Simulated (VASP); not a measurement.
Here is the system:

```cif
data_Ag4O2
_chemical_formula_sum 'Ag4 O2'
_space_group_name_H-M_alt 'Pn-3m :1'
_space_group_IT_number 224
_space_group_name_Hall 'P 4n 2 3 -1n'
_cell_length_a 4.89991
_cell_length_b 4.89991
_cell_length_c 4.89991
_cell_angle_alpha 90.000
_cell_angle_beta 90.000
_cell_angle_gamma 90.000
loop_
_atom_site_label
_atom_site_type_symbol
_atom_site_symmetry_multiplicity
_atom_site_Wyckoff_symbol
_atom_site_fract_x
_atom_site_fract_y
_atom_site_fract_z
_atom_site_occupancy
Ag1 Ag 4 b 0.25000 0.25000 0.25000 1
O1 O 2 a 0.00000 0.00000 0.00000 1
```

Method: RPBE GGA, VASP's PBE PAW potentials (set 64) (plane waves; VASP). Numerical set-up: 520 eV cut-off, 6×6×6 Γ-centred mesh, first-order Methfessel-Paxton smearing of 0.10 eV, potentials Ag O.

Give the energy at these volumes per atom, relative to the lowest: 18.39, 18.97, 19.56, 20.15, 20.73 Å³.

15.2, 3.8, 0.0, 2.5, 10.1 meV/atom. A third-order Birch-Murnaghan fit gives B0 = 56.1 GPa and B0′ = 5.2.

Measured: a 4.745 Å at 15 K (computed value off by +3.3 %), as given by M. K. Gupta et al., Journal of Applied Physics (2014), arXiv:1311.4701. The calculation is for a static lattice, while the measured a holds thermal and zero-point effects, which are part of the difference.

The compound is Ag2O in the cuprite structure. It was relaxed first, which changed the volume by +11 %.
